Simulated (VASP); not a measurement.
# RbSnICl2 with AM05: from relaxation to properties, part 2 of 6

Aim: relax RbSnICl2, then compute properties on the relaxed cell. The cell is invented: it takes the structure of a Materials Project entry for RbSnBr3 (space group 1 there), with some of its atoms replaced by other elements, volume scaled by an estimate. It may not be a known or stable phase.

VASP 6.6.1; AM05; plane waves and PAW (I, Sn_d, Rb_sv, Cl); invented cell.

So far: Set-up; Rough relaxation of the start cell.

## Step 3: Full relaxation (AM05)

Properties are meant for the cell that this level of theory prefers, so cell and atoms are relaxed first (ISIF = 3) until forces and stress are small; EDIFFG sets the threshold.

Contents of INCAR:

```
SYSTEM = RbSnICl2
PREC = Accurate
ENCUT = 400
EDIFF = 1E-06
NELM = 100
ISMEAR = 0
SIGMA = 0.05
LREAL = .FALSE.
ALGO = Normal
GGA = AM
NBANDS = 28
LORBIT = 11
LWAVE = .FALSE.
LCHARG = .FALSE.
KPAR = 2
IBRION = 2
NSW = 60
ISIF = 3
EDIFFG = -0.01
```

Contents of POSCAR:

```
RbSnICl2
1.0
    5.5859644187     -0.0236591336      0.0066626209
   -0.0503286582      6.2135324020      0.0808780233
   -0.0947684301     -0.1976001218      5.5898991278
I Sn Rb Cl
1 1 1 2
Direct
    0.4954597793      0.9722577830      0.5207885331
    0.4851101349      0.4703628528      0.5145468654
    0.9862119207      0.1262241064      0.0052909185
    0.4831259409      0.4438594476      0.0174609628
    0.0037472242      0.4586198102      0.5117157202
```

Contents of KPOINTS:

```
Automatic mesh
0
Gamma
4 3 4
0 0 0
```

PAW data sets: I, Sn_d, Rb_sv and Cl (PBE family, release 64).

Launch:

```console
$ mpirun -np 2 vasp_std
```

Output:

```text
[banner, memory and clock lines left out]
running    2 mpi-ranks, on    1 nodes
 distrk:  each k-point on    1 cores,    2 groups
 distr:  one band on    1 cores,    1 groups

 POSCAR found type information on POSCAR I SnRbCl
 POSCAR found :  4 types and       5 ions
 [... a notice as in an earlier step ...]

 LDA part: xc-table for (Slater+PW92), standard interpolation
 POSCAR, INCAR and KPOINTS ok, starting setup
 FFT: planning ... GRIDC
 FFT: planning ... GRID_SOFT
 FFT: planning ... GRID
 WAVECAR not read
 entering main loop
       N       E                     dE             d eps       ncg     rms          rms(c)
DAV:   1     0.343460482236E+03    0.34346E+03   -0.16788E+04  1456   0.125E+03
DAV:   2     0.254530374298E+02   -0.31801E+03   -0.30692E+03  1768   0.300E+02
DAV:   3    -0.144973830955E+02   -0.39950E+02   -0.39678E+02  1720   0.122E+02
DAV:   4    -0.167206541161E+02   -0.22233E+01   -0.22168E+01  2364   0.296E+01
DAV:   5    -0.167628752618E+02   -0.42221E-01   -0.42187E-01  2048   0.314E+00    0.603E+00
DAV:   6    -0.162046727985E+02    0.55820E+00   -0.11140E+00  2140   0.627E+00    0.362E+00
DAV:   7    -0.161820306173E+02    0.22642E-01   -0.40840E-01  2040   0.298E+00    0.156E+00
DAV:   8    -0.161961351025E+02   -0.14104E-01   -0.49441E-02  1720   0.150E+00    0.253E-01
DAV:   9    -0.161987883085E+02   -0.26532E-02   -0.77300E-03  1996   0.541E-01    0.121E-01
DAV:  10    -0.162002073281E+02   -0.14190E-02   -0.15089E-03  1640   0.192E-01    0.664E-02
DAV:  11    -0.162008332050E+02   -0.62588E-03   -0.73197E-04  1844   0.156E-01    0.192E-02
DAV:  12    -0.162008607604E+02   -0.27555E-04   -0.50596E-05  2064   0.369E-02    0.138E-02
DAV:  13    -0.162008700789E+02   -0.93185E-05   -0.68316E-06  1492   0.135E-02    0.450E-03
DAV:  14    -0.162008718760E+02   -0.17971E-05   -0.10744E-06  1464   0.614E-03    0.188E-03
DAV:  15    -0.162008723433E+02   -0.46725E-06   -0.46509E-07  1100   0.441E-03
   1 F= -.16200872E+02 E0= -.16200872E+02  d E =-.162009E+02
 curvature:   0.00 expect dE= 0.000E+00 dE for cont linesearch  0.000E+00
 trial: gam= 0.00000 g(F)=  0.101E-02 g(S)=  0.108E-02 ort = 0.000E+00 (trialstep = 0.100E+01)
 search vector abs. value=  0.209E-02
 bond charge predicted
       N       E                     dE             d eps       ncg     rms          rms(c)
DAV:   1    -0.162043866920E+02   -0.35148E-02   -0.26259E-01  1548   0.282E+00    0.294E-01
DAV:   2    -0.162036281858E+02    0.75851E-03   -0.11750E-02  1940   0.777E-01    0.156E-01
DAV:   3    -0.162028888283E+02    0.73936E-03   -0.12632E-03  2224   0.267E-01    0.709E-02
DAV:   4    -0.162027819840E+02    0.10684E-03   -0.32938E-04  1976   0.143E-01    0.292E-02
DAV:   5    -0.162027795230E+02    0.24610E-05   -0.48969E-05  2028   0.451E-02    0.137E-02
DAV:   6    -0.162027801487E+02   -0.62575E-06   -0.61378E-06  1652   0.165E-02
   2 F= -.16202780E+02 E0= -.16202780E+02  d E =-.190781E-02
[... from here on, the cycles between the ionic steps are left out ...]
   3 F= -.16206354E+02 E0= -.16206354E+02  d E =-.548183E-02
   4 F= -.16203986E+02 E0= -.16203986E+02  d E =-.311410E-02
   5 F= -.16206966E+02 E0= -.16206966E+02  d E =-.609324E-02
   6 F= -.16208848E+02 E0= -.16208848E+02  d E =-.188217E-02
   7 F= -.16210178E+02 E0= -.16210178E+02  d E =-.321273E-02
   8 F= -.16211604E+02 E0= -.16211604E+02  d E =-.142543E-02
   9 F= -.16211761E+02 E0= -.16211761E+02  d E =-.158262E-02
  10 F= -.16212115E+02 E0= -.16212115E+02  d E =-.193689E-02
  11 F= -.16213668E+02 E0= -.16213668E+02  d E =-.155254E-02
  12 F= -.16215733E+02 E0= -.16215733E+02  d E =-.361756E-02
  13 F= -.16216415E+02 E0= -.16216415E+02  d E =-.682507E-03
  14 F= -.16216635E+02 E0= -.16216635E+02  d E =-.902635E-03
  15 F= -.16217184E+02 E0= -.16217184E+02  d E =-.548357E-03
  16 F= -.16217768E+02 E0= -.16217768E+02  d E =-.113309E-02
  17 F= -.16217570E+02 E0= -.16217570E+02  d E =-.934908E-03
  18 F= -.16217934E+02 E0= -.16217934E+02  d E =-.129820E-02
  19 F= -.16218361E+02 E0= -.16218361E+02  d E =-.426942E-03
  20 F= -.16219031E+02 E0= -.16219031E+02  d E =-.109695E-02
  21 F= -.16219055E+02 E0= -.16219055E+02  d E =-.112100E-02
  22 F= -.16219438E+02 E0= -.16219438E+02  d E =-.382958E-03
  23 F= -.16219656E+02 E0= -.16219656E+02  d E =-.601196E-03
  24 F= -.16219670E+02 E0= -.16219670E+02  d E =-.615177E-03
  25 F= -.16219936E+02 E0= -.16219936E+02  d E =-.266619E-03
  26 F= -.16219994E+02 E0= -.16219994E+02  d E =-.323777E-03
  27 F= -.16220290E+02 E0= -.16220290E+02  d E =-.296835E-03
  28 F= -.16220501E+02 E0= -.16220501E+02  d E =-.507394E-03
 curvature:  -7.97 expect dE=-0.591E-03 dE for cont linesearch -0.205E-06
 trial: gam= 0.45561 g(F)=  0.179E-04 g(S)=  0.562E-04 ort = 0.356E-05 (trialstep = 0.277E+01)
 search vector abs. value=  0.180E-03
 bond charge predicted
       N       E                     dE             d eps       ncg     rms          rms(c)
DAV:   1    -0.162209492464E+02   -0.44911E-03   -0.15256E-01  1528   0.200E+00    0.181E-01
DAV:   2    -0.162209468863E+02    0.23601E-05   -0.65450E-03  1992   0.659E-01    0.943E-02
DAV:   3    -0.162206842820E+02    0.26260E-03   -0.37833E-04  2308   0.166E-01    0.473E-02
DAV:   4    -0.162206211540E+02    0.63128E-04   -0.18168E-04  2008   0.118E-01    0.130E-02
DAV:   5    -0.162206240150E+02   -0.28610E-05   -0.38931E-05  1736   0.421E-02    0.108E-02
DAV:   6    -0.162206244203E+02   -0.40531E-06   -0.32658E-06  1548   0.103E-02
  29 F= -.16220624E+02 E0= -.16220624E+02  d E =-.123473E-03
 trial-energy change:   -0.000123  1 .order   -0.000125   -0.000209   -0.000040
 step:   3.4134(harm=  3.4134)  dis= 0.00369  next Energy=   -16.220630 (dE=-0.129E-03)
 reached required accuracy - stopping structural energy minimisation
```

It took 9.8 min on 2 MPI ranks of AMD EPYC 9R14 (Zen 4), shared host; peak memory 0.54 GiB; 20 min of CPU time.

From OUTCAR (step 3):

```text
  LATTYP: Found a triclinic cell.
 ALAT       =     8.3045444015
 B/A-ratio  =     0.6726459906
 C/A-ratio  =     1.0178814125
 COS(alpha) =     0.0012675580
 COS(beta)  =     0.5619457460
 COS(gamma) =     0.6634283117

The static configuration has the point symmetry C_1 .

 Found     26 irreducible k-points:

   k-points           NKPTS =     26   k-points in BZ     NKDIM =     26   number of bands    NBANDS=     28

   dimension x,y,z NGX =    36 NGY =   42 NGZ =   36
   dimension x,y,z NGXF=    72 NGYF=   84 NGZF=   72

   ENCUT  =  400.0 eV  29.40 Ry    5.42 a.u.   9.11 10.13  9.12*2*pi/ulx,y,z

   NELECT =      44.0000    total number of electrons

 E-fermi :   1.3733

 k-point     1 :       0.0000    0.0000    0.0000
  band No.  band energies     occupation
    ...
     18      -1.3347      2.00000
     19      -1.3059      2.00000
     20      -0.8442      2.00000
     21      -0.3201      2.00000
     22      -0.3145      2.00000
     23       4.5385      0.00000
     24       6.2197      0.00000
     25       6.2504      0.00000
     26       6.4154      0.00000
     27       6.6027      0.00000
    ...

 k-point     2 :       0.2500    0.0000   -0.0000
  band No.  band energies     occupation
    ...
     18      -1.4073      2.00000
     19      -1.1128      2.00000
     20      -0.9553      2.00000
     21      -0.4319      2.00000
     22      -0.3228      2.00000
     23       5.0696      0.00000
     24       5.3628      0.00000
     25       6.2373      0.00000
     26       6.3809      0.00000
     27       6.5280      0.00000
    ...

  Total        0.0043830      0.0079418     -0.0082710      0.0031145      0.0053435      0.0075506
  in kB        0.0350216      0.0634569     -0.0660870      0.0248858      0.0426960      0.0603315
  external PRESSURE =       0.0107972 kB  Pullay stress =       0.0000000 kB

  energy-cutoff  :      400.00
  volume of cell :      200.52
      direct lattice vectors                 reciprocal lattice vectors
     5.664871433 -0.084586505  0.050977086     0.176559821  0.003275191  0.001733113
    -0.116447986  6.247144314  0.057380065     0.002333623  0.160059131  0.006261020
    -0.051511593 -0.220848847  5.665065037    -0.001612410 -0.001650672  0.176441468

 POSITION                                       TOTAL-FORCE (eV/Angst)
 -----------------------------------------------------------------------------------
      2.66886      5.93238      3.00322        -0.001106      0.007019      0.006316
      2.63493      2.81942      2.88989        -0.006488     -0.001466      0.003679
      5.50953      0.77621      0.07734         0.002238      0.004070     -0.008456
      2.68898      2.71393      0.28102        -0.001834     -0.006075      0.002012
      0.02869      2.64254      2.90844         0.007191     -0.003548     -0.003551
 -----------------------------------------------------------------------------------
    total drift:                               -0.000557     -0.000810      0.000914

  FREE ENERGIE OF THE ION-ELECTRON SYSTEM (eV)
  ---------------------------------------------------
  free  energy   TOTEN  =       -16.2206244203 eV

  energy  without entropy=      -16.2206244203  energy(sigma->0) =      -16.22062442

 reached required accuracy - stopping structural energy minimisation

 total charge
# of ion       s       p       d       tot
------------------------------------------
    1        1.506   2.782   0.011   4.299
    2        1.408   0.614  10.003  12.025
    3        1.932   5.350   0.014   7.296
    4        1.589   3.500   0.000   5.089
    5        1.589   3.500   0.000   5.089
--------------------------------------------------
tot          8.024  15.746  10.027  33.798

[... 1 part as in an earlier step ...]

[... 7 further parts left out ...]
```

CONTCAR:

```
RbSnICl2
   1.00000000000000
     5.6648714334632508   -0.0845865051364664    0.0509770855476986
    -0.1164479863394373    6.2471443143650180    0.0573800654631829
    -0.0515115931837324   -0.2208488472205982    5.6650650365977047
  I               Sn              Rb              Cl
     1     1     1     2
Direct
     0.4958486203175616    0.9745628223056456    0.5157972470735064
     0.4794662075423156    0.4755166829060554    0.5009945316077762
     0.9754371652654262    0.1375808147350198    0.0034817218650859
     0.4841416124470893    0.4424240539324211    0.0407683808633796
     0.0187613944276048    0.4412396261208607    0.5087611185902596
```

The gap is read on the k-mesh alone, so it is an upper bound where the band edges lie off the mesh. The PAW data sets were made with PBE, which is usual practice but a small mismatch for other functionals.

Relaxation path (22 of 29):

| step | energy less that of the first step (eV) | largest force (eV/Å) | pressure (GPa) | volume (Å³) |
| --- | --- | --- | --- | --- |
| 1 | 0.0000 | 0.0892 | 0.03 | 194.10 |
| 2 | -0.0019 | 0.0873 | 0.01 | 194.34 |
| 4 | -0.0031 | 0.0765 | -0.10 | 196.38 |
| 5 | -0.0061 | 0.0802 | -0.06 | 195.46 |
| 6 | -0.0080 | 0.0647 | 0.01 | 195.12 |
| 8 | -0.0107 | 0.0462 | 0.03 | 195.71 |
| 9 | -0.0109 | 0.0721 | -0.14 | 198.12 |
| 10 | -0.0112 | 0.0601 | -0.07 | 197.06 |
| 12 | -0.0149 | 0.0533 | 0.05 | 198.09 |
| 13 | -0.0155 | 0.0427 | -0.01 | 199.13 |
| 14 | -0.0158 | 0.0469 | -0.08 | 200.31 |
| 16 | -0.0169 | 0.0379 | -0.04 | 200.51 |
| 17 | -0.0167 | 0.0703 | 0.08 | 200.75 |
| 18 | -0.0171 | 0.0404 | 0.01 | 200.59 |
| 20 | -0.0182 | 0.0288 | -0.03 | 200.92 |
| 21 | -0.0182 | 0.0299 | -0.03 | 200.98 |
| 22 | -0.0186 | 0.0235 | 0.00 | 200.76 |
| 24 | -0.0188 | 0.0262 | 0.04 | 200.42 |
| 25 | -0.0191 | 0.0247 | -0.01 | 200.82 |
| 26 | -0.0191 | 0.0270 | -0.04 | 201.09 |
| 28 | -0.0196 | 0.0104 | 0.01 | 200.52 |
| 29 | -0.0198 | 0.0096 | 0.00 | 200.52 |

| cell as run | before | after | change |
| --- | --- | --- | --- |
| a (Å) | 5.586 | 5.666 | +1.4 % |
| b (Å) | 6.214 | 6.248 | +0.6 % |
| c (Å) | 5.594 | 5.670 | +1.3 % |
| α (°) | 91.27 | 91.70 | +0.5 % |
| β (°) | 90.89 | 89.97 | -1.0 % |
| γ (°) | 90.71 | 91.92 | +1.3 % |
| volume (Å³/atom) | 38.82 | 40.10 | +3.3 % |

The atoms that moved most (Å, as changes of fractional coordinates times the final cell):

| atom | dx | dy | dz | length |
| --- | --- | --- | --- | --- |
| Cl5 | 0.087 | -0.109 | -0.017 | 0.141 |
| Cl4 | 0.005 | -0.014 | 0.132 | 0.133 |
| Rb3 | -0.062 | 0.072 | -0.010 | 0.096 |
| Sn2 | -0.032 | 0.036 | -0.077 | 0.090 |
| I1 | 0.002 | 0.015 | -0.028 | 0.032 |

The relaxed structure:

```xyz
5
Lattice="5.6649 -0.0846 0.0510 -0.1164 6.2471 0.0574 -0.0515 -0.2208 5.6651" Properties=species:S:1:pos:R:3 pbc="T T T"
I     2.6689    5.9324    3.0032
Sn    2.6349    2.8194    2.8899
Rb    5.5095    0.7762    0.0773
Cl    2.6890    2.7139    0.2810
Cl    0.0287    2.6425    2.9084
```

A gap read on the k-mesh alone can miss the band edges.

Numbers from this step:

```
electrons                       : 44
bands                           : 28
irreducible k points            : 26
symmetry operations             : 1
free energy (TOTEN)             : -16.22 eV
Fermi energy                    : 1.373 eV
pressure                        : 0.001080 GPa
metallic                        : no
valence top at k                : 0.5, 0.3333, 0.5
conduction bottom at k          : 0.5, 0.3333, 0.5
least direct gap at k           : 0.5, 0.3333, 0.5
SCF cycles over all ionic steps : 208
gap on the k-mesh               : 2.074 eV
least direct gap on the k-mesh  : 2.074 eV
```

It ends with a largest force of 0.010 eV/Å and a pressure of 0.00 GPa.

## Step 4: Second relaxation

A relaxation keeps the plane waves of the cell it began with, so it is repeated from the new cell, on a basis made for it.

INCAR is that of step 3.

Contents of POSCAR:

```
RbSnICl2
1.0
    5.6648714335     -0.0845865051      0.0509770855
   -0.1164479863      6.2471443144      0.0573800655
   -0.0515115932     -0.2208488472      5.6650650366
I Sn Rb Cl
1 1 1 2
Direct
    0.4958486203      0.9745628223      0.5157972471
    0.4794662075      0.4755166829      0.5009945316
    0.9754371653      0.1375808147      0.0034817219
    0.4841416124      0.4424240539      0.0407683809
    0.0187613944      0.4412396261      0.5087611186
```

KPOINTS is that of step 3.

Launch:

```console
$ mpirun -np 2 vasp_std
```

Output:

```text
[... set-up lines as in an earlier step ...]
 entering main loop
       N       E                     dE             d eps       ncg     rms          rms(c)
DAV:   1     0.340183344108E+03    0.34018E+03   -0.16660E+04  1456   0.124E+03
DAV:   2     0.264383278312E+02   -0.31375E+03   -0.30384E+03  1724   0.296E+02
DAV:   3    -0.144757463833E+02   -0.40914E+02   -0.40622E+02  1760   0.123E+02
DAV:   4    -0.167454465217E+02   -0.22697E+01   -0.22639E+01  2336   0.292E+01
DAV:   5    -0.167841317982E+02   -0.38685E-01   -0.38665E-01  2044   0.308E+00    0.608E+00
DAV:   6    -0.162229456249E+02    0.56119E+00   -0.11071E+00  2156   0.647E+00    0.372E+00
DAV:   7    -0.162010265695E+02    0.21919E-01   -0.41649E-01  2008   0.306E+00    0.159E+00
DAV:   8    -0.162160981838E+02   -0.15072E-01   -0.49802E-02  1728   0.153E+00    0.261E-01
DAV:   9    -0.162193515411E+02   -0.32534E-02   -0.84030E-03  2024   0.577E-01    0.126E-01
DAV:  10    -0.162210639223E+02   -0.17124E-02   -0.15978E-03  1620   0.199E-01    0.675E-02
DAV:  11    -0.162218847352E+02   -0.82081E-03   -0.79978E-04  1904   0.163E-01    0.218E-02
DAV:  12    -0.162219223711E+02   -0.37636E-04   -0.56752E-05  2028   0.378E-02    0.137E-02
DAV:  13    -0.162219398069E+02   -0.17436E-04   -0.12415E-05  1664   0.187E-02    0.443E-03
DAV:  14    -0.162219415965E+02   -0.17897E-05   -0.10589E-06  1484   0.582E-03    0.299E-03
DAV:  15    -0.162219423305E+02   -0.73398E-06   -0.69384E-07  1104   0.512E-03
   1 F= -.16221942E+02 E0= -.16221942E+02  d E =-.162219E+02
 curvature:   0.00 expect dE= 0.000E+00 dE for cont linesearch  0.000E+00
 trial: gam= 0.00000 g(F)=  0.176E-04 g(S)=  0.507E-05 ort = 0.000E+00 (trialstep = 0.100E+01)
 search vector abs. value=  0.227E-04
 reached required accuracy - stopping structural energy minimisation
```

It took 48 s on 2 MPI ranks; peak memory 0.55 GiB.

From OUTCAR (step 4):

```text
  LATTYP: Found a triclinic cell.
 ALAT       =     8.5606823915
 B/A-ratio  =     0.6622839136
 C/A-ratio  =     0.6618318480
 COS(alpha) =     0.0004875962
 COS(beta)  =     0.0247579783
 COS(gamma) =     0.6838889419

The static configuration has the point symmetry C_1 .

 Found     26 irreducible k-points:

   dimension x,y,z NGX =    40 NGY =   42 NGZ =   40
   dimension x,y,z NGXF=    80 NGYF=   84 NGZF=   80

   ENCUT  =  400.0 eV  29.40 Ry    5.42 a.u.   9.24 10.19  9.25*2*pi/ulx,y,z

   NELECT =      44.0000    total number of electrons

 E-fermi :   1.3735

 k-point     1 :       0.0000    0.0000    0.0000
  band No.  band energies     occupation
    ...
     18      -1.3349      2.00000
     19      -1.3061      2.00000
     20      -0.8443      2.00000
     21      -0.3200      2.00000
     22      -0.3145      2.00000
     23       4.5383      0.00000
     24       6.2197      0.00000
     25       6.2504      0.00000
     26       6.4153      0.00000
     27       6.6027      0.00000
    ...

 k-point     2 :       0.2500   -0.0000   -0.0000
  band No.  band energies     occupation
    ...
     18      -1.4076      2.00000
     19      -1.1129      2.00000
     20      -0.9552      2.00000
     21      -0.4320      2.00000
     22      -0.3228      2.00000
     23       5.0694      0.00000
     24       5.3626      0.00000
     25       6.2373      0.00000
     26       6.3808      0.00000
     27       6.5280      0.00000
    ...

  Total        0.0084864      0.0146580      0.0006351      0.0006807      0.0047916      0.0097826
  in kB        0.0678084      0.1171215      0.0050750      0.0054388      0.0382863      0.0781654
  external PRESSURE =       0.0633350 kB  Pullay stress =       0.0000000 kB

  energy-cutoff  :      400.00
  volume of cell :      200.52
      direct lattice vectors                 reciprocal lattice vectors
     5.664871434 -0.084586505  0.050977085     0.176559821  0.003275191  0.001733113
    -0.116447986  6.247144314  0.057380066     0.002333623  0.160059131  0.006261020
    -0.051511593 -0.220848847  5.665065037    -0.001612410 -0.001650672  0.176441468

 POSITION                                       TOTAL-FORCE (eV/Angst)
 -----------------------------------------------------------------------------------
      2.66886      5.93238      3.00322        -0.000848      0.007062      0.006437
      2.63493      2.81942      2.88989        -0.006350     -0.001501      0.003050
      5.50953      0.77621      0.07734         0.002204      0.004319     -0.008268
      2.68898      2.71393      0.28102        -0.002228     -0.006251      0.002550
      0.02869      2.64254      2.90844         0.007221     -0.003629     -0.003770
 -----------------------------------------------------------------------------------
    total drift:                               -0.000650     -0.000485     -0.000487

  FREE ENERGIE OF THE ION-ELECTRON SYSTEM (eV)
  ---------------------------------------------------
  free  energy   TOTEN  =       -16.2219423305 eV

  energy  without entropy=      -16.2219423305  energy(sigma->0) =      -16.22194233

 total charge
# of ion       s       p       d       tot
------------------------------------------
    1        1.506   2.782   0.011   4.299
    2        1.408   0.614  10.003  12.025
    3        1.932   5.350   0.014   7.296
    4        1.589   3.500   0.000   5.089
    5        1.589   3.500   0.000   5.089
--------------------------------------------------
tot          8.024  15.747  10.027  33.798

[... 3 parts as in an earlier step ...]

[... 7 further parts left out ...]
```

Little changed from the start: no atom moved by 0.005 Å and no cell edge by 0.1 %.

This step gave:

* pressure: 0.006333 GPa
* SCF cycles over all ionic steps: 15

It ends with a largest force of 0.010 eV/Å and a pressure of 0.01 GPa. The volume moved by under 0.01 %: the run met its threshold at the first step.

(Part 2 of 6 ends here.)

[Lines on the potential files, build, host, timing and source positions are cut from VASP's logs without a mark.]

[Logs are printed without paths, hosts, clocks, repeated set-up lines and the standing remarks that a program may print on its own settings, such as how far it seeks lower states.]

[Hosts, paths, dates, database ids (printed as entryN), source tags and the programs' standing remarks are cut or masked in the printed files.]

[A measured line is paired with the nearest computed mode of its activity, which favours agreement.]

[In band tables of VASP the shares of atoms and orbitals are scaled to a sum of 1 inside the atoms' spheres.]
